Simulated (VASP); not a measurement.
# GaIr (Pm-3m) in VASP: notebook, part 2 of 2

VASP 6.6.1.

### 3 Relaxation of cell and atoms, PBEsol, target pressure 4 GPa, at which the enthalpy is minimised

INCAR reads:

```
PREC = Accurate ; ENCUT = 600
EDIFF = 1E-6 ; ISMEAR = -1
SIGMA = 0.1 ; LREAL = F
LASPH = T ; NELM = 80
ALGO = Normal ; ISIF = 3
LWAVE = F ; LCHARG = F
GGA = PS ; IBRION = 2
NSW = 100 ; EDIFFG = -0.002
PSTRESS = 40.0
```

KPOINTS reads:

```
Automatic mesh
0
Gamma
  16 16 16
```

POSCAR reads:

```
GaIr
1.0
    3.0199833308      0.0000000000      0.0000000000
    0.0000000000      3.0199833308      0.0000000000
    0.0000000000      0.0000000000      3.0199833308
Ga Ir
1 1
Direct
    0.0000000000      0.0000000000      0.0000000000
    0.5000000000      0.5000000000      0.5000000000
```

Potentials or basis: VASP PAW PBE potentials, release 64 (Ga_d, Ir).

Command:

```console
$ cat potpaw_PBE.64/Ga_d/POTCAR potpaw_PBE.64/Ir/POTCAR > POTCAR
$ mpirun -np 1 vasp_std > vasp.out
```

OUTCAR:

```text
PREC = Accurate
   ENCUT = 600
   EDIFF = 1E-6
   ISMEAR = -1
   LREAL = F
   LASPH = T
   NELM = 80
   ISIF = 3
   GGA = PS
   IBRION = 2
   NSW = 100
   EDIFFG = -0.002
   PSTRESS = 40.0

 ion  position               nearest neighbor table
   1  0.000  0.000  0.000-   2 2.62   2 2.62   2 2.62   2 2.62   2 2.62   2 2.62   2 2.62   2 2.62

   2  0.500  0.500  0.500-   1 2.62   1 2.62   1 2.62   1 2.62   1 2.62   1 2.62   1 2.62   1 2.62

  LATTYP: Found a simple cubic cell.
 ALAT       =     3.0199833308

  Lattice vectors:

 A1 = (   3.0199833308,   0.0000000000,   0.0000000000)
 A2 = (   0.0000000000,   3.0199833308,   0.0000000000)
 A3 = (   0.0000000000,   0.0000000000,   3.0199833308)

Analysis of symmetry for initial positions (statically):
=====================================================================
 Subroutine PRICEL returns:
 Original cell was already a primitive cell.

 Routine SETGRP: Setting up the symmetry group for a
 simple cubic supercell.

 Subroutine GETGRP returns: Found 48 space group operations
 (whereof 48 operations were pure point group operations)
 out of a pool of 48 trial point group operations.

The static configuration has the point symmetry O_h .

Analysis of symmetry for dynamics (positions and initial velocities):
=====================================================================
 Subroutine PRICEL returns:
[... 166 lines left out ...]
  in kB        5.8454697      5.8454697      5.8454697     -0.0000000     -0.0000000      0.0000000
  external PRESSURE =     -34.1545303 kB  Pullay stress =      40.0000000 kB
[... 25 lines left out ...]
--------------------------------------- Ionic step        2  -------------------------------------------

 number of electron      21.9999988 magnetization

 E-fermi :  10.4669     XC(G=0): -13.8159

 val. band max:       10.4347263948   @ k =   0.4375   0.4375   0.0000
 cond. band min:      10.4830202989   @ k =   0.5000   0.4375   0.1250
 fundamental gap:      0.0482939040
 Fermi energy:        10.4669076185

 k-point     1 :       0.0000    0.0000    0.0000
  band No.  band energies     occupation
      1      -5.2498      2.00000
      2      -5.2498      2.00000
      3      -4.9554      2.00000
      4      -4.9554      2.00000
      5      -4.9554      2.00000
      6      -2.9373      2.00000
      7       4.9696      2.00000
      8       4.9696      2.00000
      9       8.9315      2.00000
     10       8.9315      2.00000
     11       8.9315      2.00000
     12      14.2831      0.00000
     13      14.2831      0.00000
     14      14.2831      0.00000
[... 604 lines left out ...]
--------------------------------------- Ionic step        7  -------------------------------------------

 number of electron      22.0000009 magnetization

 Free energy of the ion-electron system (eV)
  ---------------------------------------------------
  ext. energy  EPLUGINS =         0.00000000
  ---------------------------------------------------
  free energy    TOTEN  =       -13.99516730 eV

  energy without entropy =      -13.97213550  energy(sigma->0) =      -13.98365140

 E-fermi :   9.9799     XC(G=0): -13.6417

 val. band max:        9.9773531040   @ k =   0.5000   0.5000   0.3125
 cond. band min:       9.9907358674   @ k =   0.4375   0.3750   0.3750
 fundamental gap:      0.0133827635
 Fermi energy:         9.9799164268

 k-point     1 :       0.0000    0.0000    0.0000
  band No.  band energies     occupation
      1      -5.6050      2.00000
      2      -5.6050      2.00000
      3      -5.3377      2.00000
      4      -5.3377      2.00000
      5      -5.3377      2.00000
      6      -3.0722      2.00000
      7       4.7242      2.00000
      8       4.7242      2.00000
      9       8.5146      2.00000
     10       8.5146      2.00000
     11       8.5146      2.00000
     12      13.7947      0.00000
     13      13.7947      0.00000
     14      13.7947      0.00000
[... 448 lines left out ...]
  energy  without entropy=      -13.9721355022  energy(sigma->0) =      -13.98365140

  enthalpy is  TOTEN    =       -13.3166880135 eV   P V=        0.6784792894

 reached required accuracy - stopping structural energy minimisation
```

OSZICAR:

```text
N       E                     dE             d eps       ncg     rms          rms(c)
DAV:   1     0.132999943684E+03    0.13300E+03   -0.12453E+04  5325   0.275E+03
DAV:   2    -0.606433175951E+01   -0.13906E+03   -0.13547E+03  5048   0.439E+02
DAV:   3    -0.144659561598E+02   -0.84016E+01   -0.83299E+01  6112   0.991E+01
DAV:   4    -0.145722693063E+02   -0.10631E+00   -0.10618E+00  5864   0.110E+01
[... 48 lines left out ...]
   6 F= -.13316688E+02 E0= -.13305171E+02  d E =0.527401E-06
       N       E                     dE             d eps       ncg     rms          rms(c)
DAV:   1    -0.139951685140E+02    0.55479E-04   -0.23789E-05  5013   0.898E-02    0.856E-03
DAV:   2    -0.139951674521E+02    0.10618E-05   -0.27608E-06  3251   0.305E-02    0.276E-03
DAV:   3    -0.139951673029E+02    0.14926E-06   -0.24449E-07  2517   0.114E-02
   7 F= -.13316688E+02 E0= -.13305172E+02  d E =0.681342E-07
```

CONTCAR:

```text
GaIr
   1.00000000000000
     3.0065082193082047   -0.0000000000000000    0.0000000000000000
    -0.0000000000000000    3.0065082193082047   -0.0000000000000000
     0.0000000000000000   -0.0000000000000000    3.0065082193082047
  Ga              Ir
     1     1
Direct
     0.0000000000000000    0.0000000000000000    1.0000000000000000
     0.5000000000000000    0.5000000000000000    0.5000000000000000

  0.00000000E+00  0.00000000E+00  0.00000000E+00
  0.00000000E+00  0.00000000E+00  0.00000000E+00
```

Wall time 2.2 min (1 thread of Intel Xeon Platinum 8259CL at 2.50GHz (Skylake/Cascade Lake), shared host); peak memory 0.23 GiB.

What came out:

```yaml
Free_energy: -13.9952 eV
Relaxed_volume: 13.59 Å³/atom
Relaxed_cell: a = 3.007 Å, b = 3.007 Å, c = 3.007 Å, α = 90.00°, β = 90.00°, γ = 90.00°
Space_group_after_relaxing_to_0.1_Å: Pm-3m (No. 221)
Energy_change_on_relaxing_the_run_minimises_the_enthalpy: +2.6 meV/atom
Ionic_steps: 7
Pressure_after_relaxing: 4.0 GPa
Band_gap_on_the_k_mesh: zero (bands 11 and 12 overlap by 0.75 eV)
```

The path:
```csv
step,energy change (eV),largest force (eV/Å),pressure (GPa),volume (Å³)
1,0.0000,0.0000,0.58,27.54
2,0.0446,0.0000,12.26,26.39
3,0.0050,0.0000,3.95,27.18
4,0.0052,0.0000,4.12,27.17
5,0.0044,0.0000,3.67,27.21
6,0.0051,0.0000,3.93,27.18
7,0.0051,0.0000,4.02,27.18
```

Final structure:
```cif
data_structure
_symmetry_space_group_name_H-M 'P 1'
_symmetry_Int_Tables_number 1
_cell_length_a 3.0065
_cell_length_b 3.0065
_cell_length_c 3.0065
_cell_angle_alpha 90.000
_cell_angle_beta 90.000
_cell_angle_gamma 90.000
_cell_volume 27.18
loop_
_atom_site_label
_atom_site_type_symbol
_atom_site_fract_x
_atom_site_fract_y
_atom_site_fract_z
_atom_site_occupancy
Ga1 Ga 0.00000 0.00000 0.00000 1
Ir1 Ir 0.50000 0.50000 0.50000 1
```

Caveat: the cell is relaxed towards a set pressure, so the run minimises the enthalpy, not the energy; the PAW data sets were made with another functional, which shifts forces and pressure a little; spin-orbit coupling is left out, which moves the levels of the heavy elements.
